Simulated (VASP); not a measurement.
# VF3 (R-3c) in VASP: notebook

Runs on VF3. Level: PBEsol+U. Tasks: single point.

All numbers are computed with VASP 6.6.1; they aren't measurements. Logs are shortened: lines on timing, memory, paths and dates and some standing lists are left out, and cuts for length are marked.

**1. The cell of the first run**

It takes space group R-3c (No. 167, trigonal). The conventional cell has a = 5.168 Å, b = 5.168 Å, c = 13.438 Å, α = 90.00°, β = 90.00°, γ = 120.00°. Within 2.6 Å of V (site symmetry -3) lie 6 F at 1.94 Å. Within 2.6 Å of F (site symmetry 2) lie 2 V at 1.94 Å.

**2. Single point, PBEsol+U, collinear spin, antiferromagnetic start**

INCAR reads:

```
  PREC = Accurate
  ENCUT = 910
  EDIFF = 1E-6
  ISMEAR = 0
  SIGMA = 0.05
  LREAL = False
  LASPH = True
  NELM = 200
  ALGO = Normal
  ISIF = 2
  LWAVE = False
  LCHARG = False
  ISPIN = 2
  MAGMOM = 1.54 -1.54 0 0 0 0 0 0
  LORBIT = 11
  LMAXMIX = 4
  LDAU = True
  LDAUTYPE = 2
  LDAUL = 2 -1
  LDAUU = 7 0
  LDAUJ = 0 0
  LDAUPRINT = 1
  GGA = PS
  NBANDS = 48
  GGA_COMPAT = False
```

KPOINTS reads:

```
Automatic mesh
0
Gamma
  5 5 5
```

POSCAR reads:

```
VF3
1.0
    2.5840000100      1.4918731000      4.4793297500
   -2.5840000100      1.4918731000      4.4793297500
    0.0000000000     -2.9837462000      4.4793297500
V F
2 6
Direct
    0.5000000000      0.5000000000      0.5000000000
    0.0000000000      0.0000000000      0.0000000000
    0.1501000000      0.3499000000      0.7500000000
    0.7500000000      0.1501000000      0.3499000000
    0.3499000000      0.7500000000      0.1501000000
    0.8499000000      0.6501000000      0.2500000000
    0.2500000000      0.8499000000      0.6501000000
    0.6501000000      0.2500000000      0.8499000000
```

Potentials or basis: VASP PAW PBE potentials, release 64 (V_sv, F_h).

Command:

```sh
> cat potpaw_PBE.64/V_sv/POTCAR potpaw_PBE.64/F_h/POTCAR > POTCAR
> mpirun -np 1 vasp_std > vasp.out
```

OUTCAR:

```text
PREC = Accurate
   ENCUT = 910
   EDIFF = 1E-6
   ISMEAR = 0
   LREAL = False
   LASPH = True
   NELM = 200
   ISIF = 2
   ISPIN = 2
   LORBIT = 11
   GGA = PS

 ion  position               nearest neighbor table
   1  0.500  0.500  0.500-   3 1.94   6 1.94   5 1.94   8 1.94   7 1.94   4 1.94
   2  0.000  0.000  0.000-   3 1.94   6 1.94   4 1.94   7 1.94   5 1.94   8 1.94
   3  0.150  0.350  0.750-   1 1.94   2 1.94
   4  0.750  0.150  0.350-   2 1.94   1 1.94
   5  0.350  0.750  0.150-   1 1.94   2 1.94
   6  0.850  0.650  0.250-   1 1.94   2 1.94
   7  0.250  0.850  0.650-   2 1.94   1 1.94
   8  0.650  0.250  0.850-   1 1.94   2 1.94

  LATTYP: Found a trigonal (rhomboedric) cell.
 ALAT       =     5.3821126342
 COS(alpha) =     0.5389909482

  Lattice vectors:

 A1 = (   2.5840000100,   1.4918731000,   4.4793297500)
 A2 = (  -2.5840000100,   1.4918731000,   4.4793297500)
 A3 = (   0.0000000000,  -2.9837462000,   4.4793297500)

Analysis of symmetry for initial positions (statically):
=====================================================================
 Subroutine PRICEL returns:
 Original cell was already a primitive cell.

 Routine SETGRP: Setting up the symmetry group for a
 trigonal (rhombohedral) supercell.

 Subroutine GETGRP returns: Found 12 space group operations
 (whereof  6 operations were pure point group operations)
 out of a pool of 12 trial point group operations.

The static configuration has the point symmetry S_6 .
 The point group associated with its full space group is D_3d.

Analysis of symmetry for dynamics (positions and initial velocities):
=====================================================================
 Subroutine PRICEL returns:
 Original cell was already a primitive cell.

 Routine SETGRP: Setting up the symmetry group for a
 trigonal (rhombohedral) supercell.

 Subroutine GETGRP returns: Found 12 space group operations
 (whereof  6 operations were pure point group operations)
 out of a pool of 12 trial point group operations.

The dynamic configuration has the point symmetry S_6 .
 The point group associated with its full space group is D_3d.

Analysis of structural, dynamic, and magnetic symmetry:
=====================================================================
 Subroutine PRICEL returns:
 Original cell was already a primitive cell.

 Routine SETGRP: Setting up the symmetry group for a
 trigonal (rhombohedral) supercell.

 Subroutine GETGRP returns: Found 12 space group operations
 (whereof  6 operations were pure point group operations)
 out of a pool of 12 trial point group operations.

The overall configuration has the point symmetry S_6 .
 The point group associated with its full space group is D_3d.

 Subroutine INISYM returns: Found 12 space group operations
 (whereof  6 operations are pure point group operations),
 and found     1 'primitive' translations

----------------------------------------------------------------------------------------

                                     Primitive cell

  volume of cell :     103.6069

  direct lattice vectors                    reciprocal lattice vectors
     2.584000010  1.491873100  4.479329750     0.193498451  0.111716383  0.074415895
    -2.584000010  1.491873100  4.479329750    -0.193498451  0.111716383  0.074415895
     0.000000000 -2.983746200  4.479329750     0.000000000 -0.223432766  0.074415895

  length of vectors
     5.382112634  5.382112634  5.382112633     0.235499313  0.235499313  0.235499313

  position of ions in fractional coordinates (direct lattice)
     0.500000000  0.500000000  0.500000000
     0.000000000  0.000000000  0.000000000
     0.150100000  0.349900000  0.750000000
     0.750000000  0.150100000  0.349900000
     0.349900000  0.750000000  0.150100000
     0.849900000  0.650100000  0.250000000
     0.250000000  0.849900000  0.650100000
     0.650100000  0.250000000  0.849900000

  ion indices of the primitive-cell ions
   primitive index   ion index
                 1           1
[... 128 lines left out ...]
  0.0000  0.2343 -0.0000  0.3141  0.5955

spin component  2

  0.0738  0.0419  0.0000 -0.0345  0.0000
  0.0419  0.1163  0.0000  0.0000 -0.0345
  0.0000  0.0000  0.0465  0.0000 -0.0000
 -0.0345  0.0000  0.0000  0.1163 -0.0419
  0.0000 -0.0345 -0.0000 -0.0419  0.0738

 occupancies and eigenvectors

  o =  0.0368  v =  0.0000  0.0000  0.0000  0.0000  0.0000  0.6375 -0.5636 -0.0000 -0.0000 -0.5253      0.0000  0.0000  0.0000  0.0000  0.0000  0.0000  0.0000  0.0000  0.0000  0.0000
  o =  0.0368  v =  0.0000  0.0000  0.0000  0.0000  0.0000 -0.5253  0.0000 -0.0000 -0.5636 -0.6375      0.0000  0.0000  0.0000  0.0000  0.0000  0.0000  0.0000  0.0000  0.0000  0.0000
  o =  0.0465  v =  0.0000  0.0000  0.0000  0.0000  0.0000  0.0000  0.0000 -1.0000  0.0000  0.0000      0.0000  0.0000  0.0000  0.0000  0.0000  0.0000  0.0000  0.0000  0.0000  0.0000
  o =  0.0576  v = -0.0000  0.0000 -1.0000  0.0000 -0.0000  0.0000  0.0000  0.0000  0.0000  0.0000      0.0000  0.0000  0.0000  0.0000  0.0000  0.0000  0.0000  0.0000  0.0000  0.0000
  o =  0.1533  v =  0.0000  0.0000  0.0000  0.0000  0.0000 -0.4349 -0.8261 -0.0000 -0.0000  0.3584      0.0000  0.0000  0.0000  0.0000  0.0000  0.0000  0.0000  0.0000  0.0000  0.0000
  o =  0.1533  v =  0.0000  0.0000  0.0000  0.0000  0.0000  0.3584  0.0000 -0.0000 -0.8261  0.4349      0.0000  0.0000  0.0000  0.0000  0.0000  0.0000  0.0000  0.0000  0.0000  0.0000
  o =  0.1753  v = -0.5467 -0.7313 -0.0000 -0.0000  0.4078  0.0000  0.0000  0.0000  0.0000  0.0000      0.0000  0.0000  0.0000  0.0000  0.0000  0.0000  0.0000  0.0000  0.0000  0.0000
  o =  0.1753  v =  0.4078  0.0000 -0.0000 -0.7313  0.5467  0.0000  0.0000  0.0000  0.0000  0.0000      0.0000  0.0000  0.0000  0.0000  0.0000  0.0000  0.0000  0.0000  0.0000  0.0000
  o =  0.9609  v = -0.5862  0.6820 -0.0000  0.0000  0.4373  0.0000  0.0000  0.0000  0.0000  0.0000      0.0000  0.0000  0.0000  0.0000  0.0000  0.0000  0.0000  0.0000  0.0000  0.0000
  o =  0.9609  v =  0.4373 -0.0000 -0.0000  0.6820  0.5862  0.0000  0.0000  0.0000  0.0000  0.0000      0.0000  0.0000  0.0000  0.0000  0.0000  0.0000  0.0000  0.0000  0.0000  0.0000

atom =   2  type =  1  l = 2

 onsite density matrix

spin component  1

  0.0738 -0.0419 -0.0000 -0.0345 -0.0000
 -0.0419  0.1163  0.0000 -0.0000 -0.0345
 -0.0000  0.0000  0.0465 -0.0000 -0.0000
 -0.0345 -0.0000 -0.0000  0.1163  0.0419
 -0.0000 -0.0345 -0.0000  0.0419  0.0738

spin component  2

  0.5955  0.3141  0.0000  0.2343 -0.0000
  0.3141  0.5407 -0.0000 -0.0000  0.2343
  0.0000 -0.0000  0.0576  0.0000 -0.0000
  0.2343 -0.0000  0.0000  0.5407 -0.3141
 -0.0000  0.2343 -0.0000 -0.3141  0.5955

 occupancies and eigenvectors

  o =  0.0368  v =  0.6375  0.5636  0.0000 -0.0000  0.5253  0.0000  0.0000  0.0000  0.0000  0.0000      0.0000  0.0000  0.0000  0.0000  0.0000  0.0000  0.0000  0.0000  0.0000  0.0000
  o =  0.0368  v = -0.5253 -0.0000  0.0000 -0.5636  0.6375  0.0000  0.0000  0.0000  0.0000  0.0000      0.0000  0.0000  0.0000  0.0000  0.0000  0.0000  0.0000  0.0000  0.0000  0.0000
  o =  0.0465  v = -0.0000  0.0000 -1.0000 -0.0000  0.0000  0.0000  0.0000  0.0000  0.0000  0.0000      0.0000  0.0000  0.0000  0.0000  0.0000  0.0000  0.0000  0.0000  0.0000  0.0000
  o =  0.0576  v =  0.0000  0.0000  0.0000  0.0000  0.0000  0.0000  0.0000 -1.0000 -0.0000 -0.0000      0.0000  0.0000  0.0000  0.0000  0.0000  0.0000  0.0000  0.0000  0.0000  0.0000
  o =  0.1533  v = -0.4349  0.8261  0.0000 -0.0000 -0.3584  0.0000  0.0000  0.0000  0.0000  0.0000      0.0000  0.0000  0.0000  0.0000  0.0000  0.0000  0.0000  0.0000  0.0000  0.0000
  o =  0.1533  v =  0.3584 -0.0000  0.0000 -0.8261 -0.4349  0.0000  0.0000  0.0000  0.0000  0.0000      0.0000  0.0000  0.0000  0.0000  0.0000  0.0000  0.0000  0.0000  0.0000  0.0000
  o =  0.1753  v =  0.0000  0.0000  0.0000  0.0000  0.0000 -0.5467  0.7313  0.0000 -0.0000 -0.4078      0.0000  0.0000  0.0000  0.0000  0.0000  0.0000  0.0000  0.0000  0.0000  0.0000
  o =  0.1753  v =  0.0000  0.0000  0.0000  0.0000  0.0000  0.4078 -0.0000  0.0000 -0.7313 -0.5467      0.0000  0.0000  0.0000  0.0000  0.0000  0.0000  0.0000  0.0000  0.0000  0.0000
  o =  0.9609  v =  0.0000  0.0000  0.0000  0.0000  0.0000 -0.5862 -0.6820  0.0000  0.0000 -0.4373      0.0000  0.0000  0.0000  0.0000  0.0000  0.0000  0.0000  0.0000  0.0000  0.0000
  o =  0.9609  v =  0.0000  0.0000  0.0000  0.0000  0.0000  0.4373  0.0000  0.0000  0.6820 -0.5862      0.0000  0.0000  0.0000  0.0000  0.0000  0.0000  0.0000  0.0000  0.0000  0.0000

 number of electron      68.0000009 magnetization       0.0000000

 Free energy of the ion-electron system (eV)
  ---------------------------------------------------
  ext. energy  EPLUGINS =         0.00000000
  ---------------------------------------------------
  free energy    TOTEN  =       -46.98092225 eV

  energy without entropy =      -46.98092225  energy(sigma->0) =      -46.98092225

 E-fermi :   0.2511     XC(G=0):  -9.6349

 val. band max:        0.0119620655   @ k =  -0.4000  -0.4000   0.2000
 cond. band min:       4.7252354249   @ k =   0.0000   0.0000   0.0000
 fundamental gap:      4.7132733595
 Fermi energy:         0.2511252488

 spin component 1

 k-point     1 :       0.0000    0.0000    0.0000
  band No.  band energies     occupation
      1     -63.7733      1.00000
      2     -61.8263      1.00000
      3     -37.9555      1.00000
      4     -37.5961      1.00000
      5     -37.5961      1.00000
      6     -36.4527      1.00000
[... 920 lines left out ...]
     45      12.7212      0.00000
     46      13.7744      0.00000
 Fermi energy:         0.2511252488

 spin component 2

 k-point     1 :       0.0000    0.0000    0.0000
  band No.  band energies     occupation
      1     -63.7733      1.00000
      2     -61.8263      1.00000
      3     -37.9555      1.00000
      4     -37.5961      1.00000
      5     -37.5961      1.00000
      6     -36.4527      1.00000
[... 920 lines left out ...]
     45      12.7212      0.00000
     46      13.7744      0.00000
 [bands above 46 left out]

------------------------ aborting loop because EDIFF is reached ----------------------------------------

  FORCE on cell =-STRESS in cart. coord.  units (eV):
  Direction    XX          YY          ZZ          XY          YZ          ZX
  --------------------------------------------------------------------------------------
  -------------------------------------------------------------------------------------
  Total        5.0675313      5.0675313      5.0101735     -0.0000000      0.0000000     -0.0000000
  in kB       78.3643149     78.3643148     77.4773345     -0.0000000      0.0000000     -0.0000000
  external PRESSURE =      78.0686547 kB  Pullay stress =       0.0000000 kB

 VOLUME and BASIS-vectors are now :
 -----------------------------------------------------------------------------
  energy-cutoff  :      910.00
  volume of cell :      103.61
      direct lattice vectors                 reciprocal lattice vectors
     2.584000010  1.491873100  4.479329750     0.193498451  0.111716383  0.074415895
    -2.584000010  1.491873100  4.479329750    -0.193498451  0.111716383  0.074415895
     0.000000000 -2.983746200  4.479329750     0.000000000 -0.223432766  0.074415895

 POSITION                                       TOTAL-FORCE (eV/Angst)
 -----------------------------------------------------------------------------------
      0.00000      0.00000      6.71899         0.000000      0.000000      0.000000
      0.00000      0.00000      0.00000         0.000000      0.000000      0.000000
     -0.51628     -1.49187      5.59916        -0.362172      0.000000     -0.000000
      1.55014      0.29882      5.59916         0.181086     -0.313650      0.000000
     -1.03386      1.19305      5.59916         0.181086      0.313650      0.000000
      0.51628      1.49187      7.83883         0.362172      0.000000      0.000000
     -1.55014     -0.29882      7.83883        -0.181086      0.313650      0.000000
      1.03386     -1.19305      7.83883        -0.181086     -0.313650      0.000000
 -----------------------------------------------------------------------------------
    total drift:                               -0.000000     -0.000000      0.000000

  FREE ENERGIE OF THE ION-ELECTRON SYSTEM (eV)
  ---------------------------------------------------
  free  energy   TOTEN  =       -46.9809222488 eV

  energy  without entropy=      -46.9809222488  energy(sigma->0) =      -46.98092225

 total charge

# of ion       s       p       d       tot
------------------------------------------
    1        2.217   6.241   2.731  11.189
    2        2.217   6.241   2.731  11.189
    3        1.288   3.226   0.000   4.514
    4        1.288   3.226   0.000   4.514
    5        1.288   3.226   0.000   4.514
    6        1.288   3.226   0.000   4.514
    7        1.288   3.226   0.000   4.514
    8        1.288   3.226   0.000   4.514
--------------------------------------------------
tot         12.163  31.839   5.462  49.464

 magnetization (x)

# of ion       s       p       d       tot
------------------------------------------
    1        0.012   0.013   1.898   1.923
    2       -0.012  -0.013  -1.898  -1.923
    3        0.000   0.000   0.000   0.000
    4        0.000   0.000   0.000   0.000
    5        0.000   0.000   0.000   0.000
    6        0.000   0.000   0.000   0.000
    7        0.000   0.000   0.000   0.000
    8        0.000   0.000   0.000   0.000
--------------------------------------------------
tot          0.000   0.000   0.000   0.000
```

Run time: 6.6 min. Hardware: 1 thread of Intel Xeon 6975P-C (Granite Rapids), shared host; peak memory 0.7 GiB.

What came out:

| Item | Value |
| --- | --- |
| Free energy | -46.9809 eV |
| Pressure | 7.8 GPa |
| Largest force | 0.362 eV/Å |
| Band gap on the k mesh | 4.71 eV (least direct gap 4.93 eV) |
| Net moment | 0.00 μB per cell |
| Site moments | V +1.92, -1.92; F +0.00 μB |
| Valence electrons inside the program's atomic spheres | V 11.19; F 4.51 |

Forces on the atoms (eV/Å):
```
V    0.000  0.000  0.000
V    0.000  0.000  0.000
F   -0.362  0.000  0.000
F    0.181 -0.314  0.000
F    0.181  0.314  0.000
F    0.362  0.000  0.000
F   -0.181  0.314  0.000
F   -0.181 -0.314  0.000
```

Stress tensor (GPa, compression positive):
```
7.84 0.00 0.00
0.00 7.84 0.00
0.00 0.00 7.75
```

Levels at points of the mesh, in eV from the valence-band top:
Spin up:
```
           k point  band 32  band 33  band 34  band 35  band 36  band 37
(0.00, 0.00, 0.00)    -1.26    -0.53    -0.53     4.71     5.78     5.78
```
Spin down:
| k point | band 32 | band 33 | band 34 | band 35 | band 36 | band 37 |
| --- | --- | --- | --- | --- | --- | --- |
| (0.00, 0.00, 0.00) | -1.26 | -0.53 | -0.53 | 4.71 | 5.78 | 5.78 |

Eigenvalues of the final occupation matrices:
| site | spin | trace | eigenvalues |
| --- | --- | --- | --- |
| site 1 d | 1 | 2.33 | 0.06 0.18 0.18 0.96 0.96 |
| site 1 d | 2 | 0.43 | 0.04 0.04 0.05 0.15 0.15 |
| site 2 d | 1 | 0.43 | 0.04 0.04 0.05 0.15 0.15 |
| site 2 d | 2 | 2.33 | 0.06 0.18 0.18 0.96 0.96 |

Caveat: the cutoff is under 1.25 times the usual one of these potentials, so pressure, stress and relaxed cells hold a basis-set (Pulay) error; the cell stands under pressure; the PAW data sets were made with another functional, which shifts forces and pressure a little; an odd mesh through Γ misses points on the zone boundary, where band edges can lie.

**3. Single point, PBEsol+U, collinear spin, ferromagnetic start**

INCAR reads:

```
ALGO = Normal
EDIFF = 1E-6
ENCUT = 910
GGA = PS
GGA_COMPAT = False
ISIF = 2
ISMEAR = 0
ISPIN = 2
LASPH = True
LCHARG = False
LDAU = True
LDAUJ = 0 0
LDAUL = 2 -1
LDAUPRINT = 1
LDAUTYPE = 2
LDAUU = 7 0
LMAXMIX = 4
LORBIT = 11
LREAL = False
LWAVE = False
MAGMOM = 2 2 0 0 0 0 0 0
NBANDS = 48
NELM = 200
PREC = Accurate
SIGMA = 0.05
```

KPOINTS reads:

```
k-points
0
Gamma
  5 5 5
```

POSCAR is that of step 2.

Potentials or basis: VASP PAW PBE potentials, release 64 (V_sv, F_h).

Command:

```sh
> cat potpaw_PBE.64/V_sv/POTCAR potpaw_PBE.64/F_h/POTCAR > POTCAR
> mpirun -np 1 vasp_std > vasp.out
```

It took 7.7 min on 1 thread of Intel Xeon 6975P-C (Granite Rapids), shared host; peak memory 0.68 GiB.

The run converged. Its results:

```
Free energy                                           : -46.9722 eV
Pressure                                              : 7.9 GPa
Largest force                                         : 0.380 eV/Å
Band gap on the k mesh                                : 3.96 eV
Net moment                                            : 4.00 μB per cell
Site moments                                          : V +1.93; F +0.00 μB
Valence electrons inside the program's atomic spheres : V 11.19; F 4.51
```

Forces on the atoms (eV/Å):
```
V    0.000  0.000  0.000
V    0.000  0.000  0.000
F   -0.380  0.000  0.000
F    0.190 -0.329  0.000
F    0.190  0.329  0.000
F    0.380  0.000  0.000
F   -0.190  0.329  0.000
F   -0.190 -0.329  0.000
```

Stress tensor (GPa, compression positive):
```
7.92 0.00 0.00
0.00 7.92 0.00
0.00 0.00 7.77
```

Levels at points of the mesh, in eV from the valence-band top:
Spin up:
```csv
k point,band 34,band 35,band 36,band 37,band 38,band 39
"(0.00, 0.00, 0.00)",-1.60,0.00,0.00,3.96,5.04,5.04
```
Spin down:
| k point | band 30 | band 31 | band 32 | band 33 | band 34 | band 35 |
| --- | --- | --- | --- | --- | --- | --- |
| (0.00, 0.00, 0.00) | -1.85 | -1.60 | -1.60 | 5.22 | 6.19 | 6.19 |

Eigenvalues of the final occupation matrices:
```
    site  spin  trace               eigenvalues
site 1 d     1   2.34  0.06 0.18 0.18 0.96 0.96
site 1 d     2   0.42  0.04 0.04 0.05 0.15 0.15
site 2 d     1   2.34  0.06 0.18 0.18 0.96 0.96
site 2 d     2   0.42  0.04 0.04 0.05 0.15 0.15
```

Caveat: the cutoff is under 1.25 times the usual one of these potentials, so pressure, stress and relaxed cells hold a basis-set (Pulay) error; the cell stands under pressure; the PAW data sets were made with another functional, which shifts forces and pressure a little; an odd mesh through Γ misses points on the zone boundary, where band edges can lie.
